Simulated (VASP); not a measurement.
**TiPd: single point with PBEsol**

TiPd:

```xyz
2
Lattice="3.2118 0.0000 0.0000 0.0000 3.2118 0.0000 0.0000 0.0000 3.1800" Properties=species:S:1:pos:R:3 pbc="T T T"
Ti    1.6059    1.6059    1.5900
Pd    0.0000    0.0000    0.0000
```

This cell differs from its parent crystal: equal xx and yy strain of +1 %.

```
Program             : VASP 6.6.1
Task                : single point
Functional          : PBEsol
Potentials or basis : VASP PAW PBE potentials, release 64 (Ti_sv, Pd)
Cutoff              : 520 eV
k mesh              : 13 × 13 × 13
Occupations         : fermi-dirac, width 0.08 eV
Spin                : no spin polarisation
```

```yaml
Pressure: -9.6 GPa
Band_gap_on_the_k_mesh: zero (bands 11 and 12 overlap by 1.76 eV)
```

Stress tensor (GPa, compression positive):
```
-9.46  0.00  0.00
 0.00 -9.46  0.00
 0.00  0.00 -9.75
```

Levels at points of the mesh, in eV from the Fermi level:
```csv
k point,band 7,band 8,band 9,band 10,band 11,band 12,band 13,band 14,band 15,band 16
"(0.00, 0.00, 0.00)",-4.94,-2.96,-2.91,-2.91,0.41,0.47,2.06,2.06,2.06,7.72
```

Wall time 38 s on 1 thread of Intel(R) Xeon(R) Platinum 8488C (Sapphire Rapids), with other jobs on the host, peak memory 0.23 GiB.

Caveat: the cell differs from its parent crystal (equal xx and yy strain of +1 %); the cell stands under tension; the PAW data sets were made with another functional, which shifts forces and pressure a little.
